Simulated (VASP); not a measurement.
# SrSbPt (P-6m2) in VASP: single point with PBEsol

Aim: the single point of SrSbPt with PBEsol.

All numbers are computed with VASP 6.6.1; they aren't measurements. Logs are shortened: lines on timing, memory, paths and dates and some standing lists are left out, and cuts for length are marked.

## (1) The cell of the first run

The structure is hexagonal, space group P-6m2 (No. 187). The conventional cell has a = 4.507 Å, b = 4.507 Å, c = 4.640 Å, α = 90.00°, β = 90.00°, γ = 120.00°. Within 4.6 Å of Sr (site symmetry -6m2) lie 6 Sb at 3.49 Å and 6 Pt at 3.49 Å and 6 Sr at 4.51 Å. Sb (site symmetry -6m2) has 3 Pt at 2.60 Å within 3.4 Å. Pt (site symmetry -6m2) has 3 Sb at 2.60 Å within 3.4 Å.

## (2) Single point, PBEsol

Contents of INCAR:

```
SYSTEM = SrSbPt
PREC     = Accurate       ! precision mode
ENCUT    = 520            ! plane-wave cutoff, eV
EDIFF    = 1E-6           ! SCF threshold, eV
ISMEAR   = -1             ! smearing method
SIGMA    = 0.1            ! smearing width, eV
LREAL    = .False.        ! projectors in reciprocal space
LASPH    = .True.         ! aspherical terms in the spheres
NELM     = 80             ! most SCF steps
ALGO     = Normal         ! electronic algorithm
ISIF     = 2              ! what is computed and relaxed
LWAVE    = .False.        ! write WAVECAR
LCHARG   = .True.         ! write CHGCAR
GGA      = PS             ! functional
LELF     = .True.         ! ELF
LVHAR    = .True.       
NBANDS   = 20             ! bands
```

Contents of KPOINTS:

```
Automatic mesh
0
Gamma
  7 7 6
  0 0 0
```

Contents of POSCAR:

```
SrSbPt
1.0
    4.5071740000      0.0000000000      0.0000000000
   -2.2535870000      3.9033270000      0.0000000000
    0.0000000000      0.0000000000      4.6399810000
Sr Sb Pt
1 1 1
Direct
    0.0000000000      0.0000000000      0.0000000000
    0.6666666667      0.3333333333      0.5000000000
    0.3333333333      0.6666666667      0.5000000000
```

Potentials or basis: VASP PAW PBE potentials, release 64 (Sr_sv, Sb, Pt).

The run is started by

```bash
$ cat potpaw_PBE.64/Sr_sv/POTCAR potpaw_PBE.64/Sb/POTCAR potpaw_PBE.64/Pt/POTCAR > POTCAR
$ mpirun -np 1 vasp_std > vasp.out
```

OUTCAR:

```text
SYSTEM = SrSbPt
   PREC = Accurate
   ENCUT = 520
   EDIFF = 1E-6
   ISMEAR = -1
   LREAL = .False.
   LASPH = .True.
   NELM = 80
   ISIF = 2
   GGA = PS

 ion  position               nearest neighbor table
   1  0.000  0.000  0.000-   3 3.49   3 3.49   2 3.49   2 3.49   2 3.49   3 3.49   2 3.49   3 3.49
                             2 3.49   2 3.49   3 3.49   3 3.49
   2  0.667  0.333  0.500-   3 2.60   3 2.60   3 2.60   1 3.49   1 3.49   1 3.49   1 3.49   1 3.49
                             1 3.49
   3  0.333  0.667  0.500-   2 2.60   2 2.60   2 2.60   1 3.49   1 3.49   1 3.49   1 3.49   1 3.49
                             1 3.49

  LATTYP: Found a hexagonal cell.
 ALAT       =     4.5071740000
 C/A-ratio  =     1.0294656918

  Lattice vectors:

 A1 = (   4.5071740000,   0.0000000000,   0.0000000000)
 A2 = (  -2.2535870000,   3.9033270000,   0.0000000000)
 A3 = (   0.0000000000,   0.0000000000,   4.6399810000)

Analysis of symmetry for initial positions (statically):
=====================================================================
 Subroutine PRICEL returns:
 Original cell was already a primitive cell.

 Routine SETGRP: Setting up the symmetry group for a
 hexagonal supercell.

 Subroutine GETGRP returns: Found 12 space group operations
 (whereof 12 operations were pure point group operations)
 out of a pool of 24 trial point group operations.

The static configuration has the point symmetry D_3h.

Analysis of symmetry for dynamics (positions and initial velocities):
=====================================================================
 Subroutine PRICEL returns:
 Original cell was already a primitive cell.

 Routine SETGRP: Setting up the symmetry group for a
 hexagonal supercell.

 Subroutine GETGRP returns: Found 12 space group operations
 (whereof 12 operations were pure point group operations)
 out of a pool of 24 trial point group operations.

The dynamic configuration has the point symmetry D_3h.

 Subroutine INISYM returns: Found 12 space group operations
 (whereof 12 operations are pure point group operations),
 and found     1 'primitive' translations

----------------------------------------------------------------------------------------

                                     Primitive cell

  volume of cell :      81.6311

  direct lattice vectors                    reciprocal lattice vectors
     4.507174000  0.000000000  0.000000000     0.221868515  0.128095853  0.000000000
    -2.253587000  3.903327000  0.000000000     0.000000000  0.256191705  0.000000000
     0.000000000  0.000000000  4.639981000     0.000000000  0.000000000  0.215518124

  length of vectors
     4.507174000  4.507173841  4.639981000     0.256191696  0.256191705  0.215518124

  position of ions in fractional coordinates (direct lattice)
     0.000000000  0.000000000  0.000000000
     0.666666667  0.333333333  0.500000000
     0.333333333  0.666666667  0.500000000

  ion indices of the primitive-cell ions
   primitive index   ion index
                 1           1
                 2           2
                 3           3

----------------------------------------------------------------------------------------

 KPOINTS: Automatic mesh

Automatic generation of k-mesh.
 Grid dimensions read from file:
 generate k-points for:    7    7    6

 Generating k-lattice:

  Cartesian coordinates                     Fractional coordinates (reciprocal lattice)
     0.031695502  0.018299408  0.000000000     0.142857143 -0.000000000  0.000000000
     0.000000000  0.036598815  0.000000000     0.000000000  0.142857143  0.000000000
     0.000000000  0.000000000  0.035919687     0.000000000  0.000000000  0.166666667

  Length of vectors
     0.036598814  0.036598815  0.035919687

  Shift w.r.t. Gamma in fractional coordinates (k-lattice)
     0.000000000  0.000000000  0.000000000

 Subroutine IBZKPT returns following result:
 ===========================================

 Found     32 irreducible k-points:

 Following reciprocal coordinates:
            Coordinates               Weight
  0.000000  0.000000  0.000000      1.000000
  0.142857 -0.000000  0.000000      6.000000
  0.285714 -0.000000  0.000000      6.000000
  0.428571 -0.000000  0.000000      6.000000
  0.142857  0.142857  0.000000      6.000000
  0.285714  0.142857  0.000000     12.000000
[... 16 lines left out ...]
  0.428571  0.142857  0.333333     12.000000
  0.285714  0.285714  0.333333     12.000000
 [... further k-points ...]
   k-points           NKPTS =     32   k-points in BZ     NKDIM =     32   number of bands    NBANDS=     20
   number of dos      NEDOS =    301   number of ions     NIONS =      3
   total plane-waves  NPLWV =  46656
   dimension x,y,z NGX =    36 NGY =   36 NGZ =   36
   dimension x,y,z NGXF=    72 NGYF=   72 NGZF=   72
   ions per type =               1   1   1
   NGX,Y,Z   is equivalent  to a cutoff of  13.28, 13.28, 12.90 a.u.
   NGXF,Y,Z  is equivalent  to a cutoff of  26.56, 26.56, 25.80 a.u.
 SYSTEM =  SrSbPt
   PREC   = accura    normal or accurate (medium, high low for compatibility)
   ISTART =      0    job   : 0-new  1-cont  2-samecut
   ICHARG =      2    charge: 1-file 2-atom 10-const
   ISPIN  =      1    spin polarized calculation?
   LNONCOLLINEAR =      F non collinear calculations
   LSORBIT =      F    spin-orbit coupling
   LASPH  =      T    aspherical Exc in radial PAW
   ENCUT  =  520.0 eV  38.22 Ry    6.18 a.u.   8.38  8.38  8.63*2*pi/ulx,y,z
   NELM   =     80;   NELMIN=  2; NELMDL= -5     # of ELM steps
   EDIFF  = 0.1E-05   stopping-criterion for ELM
   LREAL  =      F    real-space projection
   EDIFFG = 0.1E-04   stopping-criterion for IOM
   NSW    =      0    number of steps for IOM
   IBRION =     -1    ionic relax: 0-MD 1-quasi-New 2-CG
   NFREE  =      0    steps in history (QN), initial steepest desc. (CG)
   ISIF   =      2    stress and relaxation
   ISYM   =      2    0-nonsym 1-usesym 2-fastsym
   POTIM  = 0.5000    time-step for ionic-motion
   TEBEG  =    0.0;   TEEND  =   0.0 temperature during run
   PSTRESS=    0.0 pullay stress
   NELECT =      25.0000    total number of electrons
   NUPDOWN=      -1.0000    fix difference up-down
   EMIN   =  10.00;   EMAX   =-10.00  energy-range for DOS
   EFERMI =   0.00;   METHOD = LEGACY
   ISMEAR =    -1;   SIGMA  =   0.10  broadening in eV -4-tet -1-fermi 0-gaus
   EFERMI_NEDOS =   21; number of points for ismear=-14 and -15
   IALGO  =     38    algorithm
   IMIX   =      4    mixing-type and parameters
     AMIX     =   0.40;   BMIX     =  1.00
     AMIX_MAG =   1.60;   BMIX_MAG =  1.00
  volume/ion in A,a.u.               =      27.21       183.62
  Fermi-wavevector in a.u.,A,eV,Ry     =   1.103493  2.085300 16.567778  1.217697
  Thomas-Fermi vector in A             =   2.239952
   LORBIT       =      0    0 simple, 1 ext, 2 COOP (PROOUT), +10 PAW based schemes
   GGA     = PS    functional components
   LHFCALC =     F    Hartree Fock is set to
   AEXX    =    0.0000 exact exchange contribution
   IVDW    =     0    specifies the selected vdW correction
   LEPSILON=     F    determine dielectric tensor
   LRPA    =     F    only Hartree local field effects (RPA)
 non-spin polarized calculation
  energy-cutoff  :      520.00
  volume of cell :       81.63
 maximum number of plane-waves:      2226
 NGX is ok and might be reduce to    36
   NGX = 17   NGY = 17   NGZ = 17

 number of electron      25.0000000 magnetization

 Free energy of the ion-electron system (eV)
  ---------------------------------------------------
  ext. energy  EPLUGINS =         0.00000000
  ---------------------------------------------------
  free energy    TOTEN  =       -16.13154378 eV

  energy without entropy =      -16.06619255  energy(sigma->0) =      -16.09886817

 E-fermi :   5.3978     XC(G=0):  -9.9840

 val. band max:        5.3293722554   @ k =   0.2857  -0.0000   0.3333
 cond. band min:       5.3995278684   @ k =   0.2857   0.1429   0.0000
 fundamental gap:      0.0701556130
 Fermi energy:         5.3977709278

 k-point     1 :       0.0000    0.0000    0.0000
  band No.  band energies     occupation
      1     -29.7540      2.00000
      2     -11.7788      2.00000
      3     -11.7704      2.00000
      4     -11.7704      2.00000
      5      -5.0988      2.00000
      6       0.9415      2.00000
[... 12 lines left out ...]
     19      10.7785      0.00000
     20      10.7785      0.00000

 k-point     2 :       0.1429   -0.0000    0.0000
  band No.  band energies     occupation
      1     -29.7530      2.00000
      2     -11.7952      2.00000
      3     -11.7756      2.00000
      4     -11.7753      2.00000
      5      -4.9260      2.00000
      6       0.7611      2.00000
[... 12 lines left out ...]
     19      10.2060      0.00000
     20      11.0310      0.00000

 k-point     3 :       0.2857   -0.0000    0.0000
  band No.  band energies     occupation
      1     -29.7508      2.00000
      2     -11.8492      2.00000
      3     -11.7861      2.00000
      4     -11.7685      2.00000
      5      -4.4915      2.00000
      6       0.4002      2.00000
[... 12 lines left out ...]
     19      10.1559      0.00000
     20      11.9082      0.00000

 k-point     4 :       0.4286   -0.0000    0.0000
  band No.  band energies     occupation
      1     -29.7490      2.00000
      2     -11.8911      2.00000
      3     -11.7948      2.00000
      4     -11.7626      2.00000
      5      -4.0757      2.00000
      6       0.1406      2.00000
[... 12 lines left out ...]
     19      10.5221      0.00000
     20      11.7590      0.00000

 k-point     5 :       0.1429    0.1429    0.0000
  band No.  band energies     occupation
      1     -29.7514      2.00000
      2     -11.8309      2.00000
      3     -11.7866      2.00000
      4     -11.7705      2.00000
      5      -4.6210      2.00000
      6       0.5101      2.00000
[... 12 lines left out ...]
     19      10.8062      0.00000
     20      11.5620      0.00000

 k-point     6 :       0.2857    0.1429    0.0000
  band No.  band energies     occupation
      1     -29.7494      2.00000
      2     -11.8714      2.00000
      3     -11.8035      2.00000
      4     -11.7639      2.00000
      5      -4.1850      2.00000
      6       0.2790      2.00000
[... 12 lines left out ...]
     19      11.0710      0.00000
     20      12.1448      0.00000

 k-point     7 :       0.4286    0.1429    0.0000
  band No.  band energies     occupation
      1     -29.7485      2.00000
      2     -11.8886      2.00000
      3     -11.8113      2.00000
      4     -11.7610      2.00000
      5      -3.9632      2.00000
      6       0.2193      2.00000
[... 12 lines left out ...]
     19      11.0513      0.00000
     20      11.9051      0.00000
[... 277 lines left out ...]
 k-point    20 :       0.4286   -0.0000    0.3333
  band No.  band energies     occupation
      1     -29.7477      2.00000
      2     -11.8720      2.00000
      3     -11.8138      2.00000
      4     -11.7899      2.00000
      5      -4.0323      2.00000
      6       0.4560      2.00000
[... 12 lines left out ...]
     19      11.6159      0.00000
     20      11.8534      0.00000

 k-point    21 :       0.1429    0.1429    0.3333
  band No.  band energies     occupation
      1     -29.7500      2.00000
      2     -11.8375      2.00000
      3     -11.8160      2.00000
      4     -11.7813      2.00000
      5      -4.4135      2.00000
      6       0.6770      2.00000
[... 12 lines left out ...]
     19      11.3258      0.00000
     20      11.8213      0.00000

 k-point    22 :       0.2857    0.1429    0.3333
  band No.  band energies     occupation
      1     -29.7480      2.00000
      2     -11.8553      2.00000
      3     -11.8169      2.00000
      4     -11.7970      2.00000
      5      -4.0999      2.00000
      6       0.5000      2.00000
[... 12 lines left out ...]
     19      11.7099      0.00000
     20      12.2145      0.00000

 k-point    23 :       0.4286    0.1429    0.3333
  band No.  band energies     occupation
      1     -29.7472      2.00000
      2     -11.8704      2.00000
      3     -11.8101      2.00000
      4     -11.8040      2.00000
      5      -3.9375      2.00000
      6       0.4069      2.00000
[... 12 lines left out ...]
     19      11.4862      0.00000
     20      11.6692      0.00000

 k-point    24 :       0.2857    0.2857    0.3333
  band No.  band energies     occupation
      1     -29.7470      2.00000
      2     -11.8562      2.00000
      3     -11.8245      2.00000
      4     -11.8080      2.00000
      5      -3.8909      2.00000
      6       0.3846      2.00000
[... 12 lines left out ...]
     19      11.1713      0.00000
     20      11.6585      0.00000

 [... further k-points ...]
[... 5 lines left out ...]
  --------------------------------------------------------------------------------------
  -------------------------------------------------------------------------------------
  Total       -0.6076642     -0.6076641     -1.0487594      0.0000000     -0.0000000      0.0000000
  in kB      -11.9266581    -11.9266570    -20.5840567      0.0000000     -0.0000000      0.0000000
  external PRESSURE =     -14.8124572 kB  Pullay stress =       0.0000000 kB

 VOLUME and BASIS-vectors are now :
 -----------------------------------------------------------------------------
  energy-cutoff  :      520.00
  volume of cell :       81.63
      direct lattice vectors                 reciprocal lattice vectors
     4.507174000  0.000000000  0.000000000     0.221868515  0.128095853  0.000000000
    -2.253587000  3.903327000  0.000000000     0.000000000  0.256191705  0.000000000
     0.000000000  0.000000000  4.639981000     0.000000000  0.000000000  0.215518124

 POSITION                                       TOTAL-FORCE (eV/Angst)
 -----------------------------------------------------------------------------------
      0.00000      0.00000      0.00000        -0.000000     -0.000000      0.000000
      2.25359      1.30111      2.31999         0.000000      0.000000      0.000000
     -0.00000      2.60222      2.31999         0.000000      0.000000      0.000000
 -----------------------------------------------------------------------------------
    total drift:                               -0.000000     -0.000002     -0.000000

  FREE ENERGIE OF THE ION-ELECTRON SYSTEM (eV)
  ---------------------------------------------------
  free  energy   TOTEN  =       -16.1315437839 eV

  energy  without entropy=      -16.0661925532  energy(sigma->0) =      -16.09886817
```

Wall time 46 s (1 thread of Intel Xeon Platinum 8488C (Sapphire Rapids), shared host); peak memory 0.24 GiB.

Results:

```
Free energy : -16.1315 eV
Pressure    : -1.5 GPa
```

Stress tensor (GPa, compression positive):
```
-1.19  0.00  0.00
 0.00 -1.19  0.00
 0.00  0.00 -2.06
```

Levels at points of the mesh, in eV from the Fermi level:
```
           k point  band 9  band 10  band 11  band 12  band 13  band 14  band 15  band 16
(0.00, 0.00, 0.00)   -2.51    -2.51    -1.08     1.01     1.15     1.15     2.23     4.50
(0.00, 0.00, 0.50)   -2.64    -2.64    -2.01     2.10     2.25     2.25     3.42     3.42
```

Caveat: the PAW data sets were made with another functional, which shifts forces and pressure a little; spin-orbit coupling is left out, which moves the levels of the heavy elements.
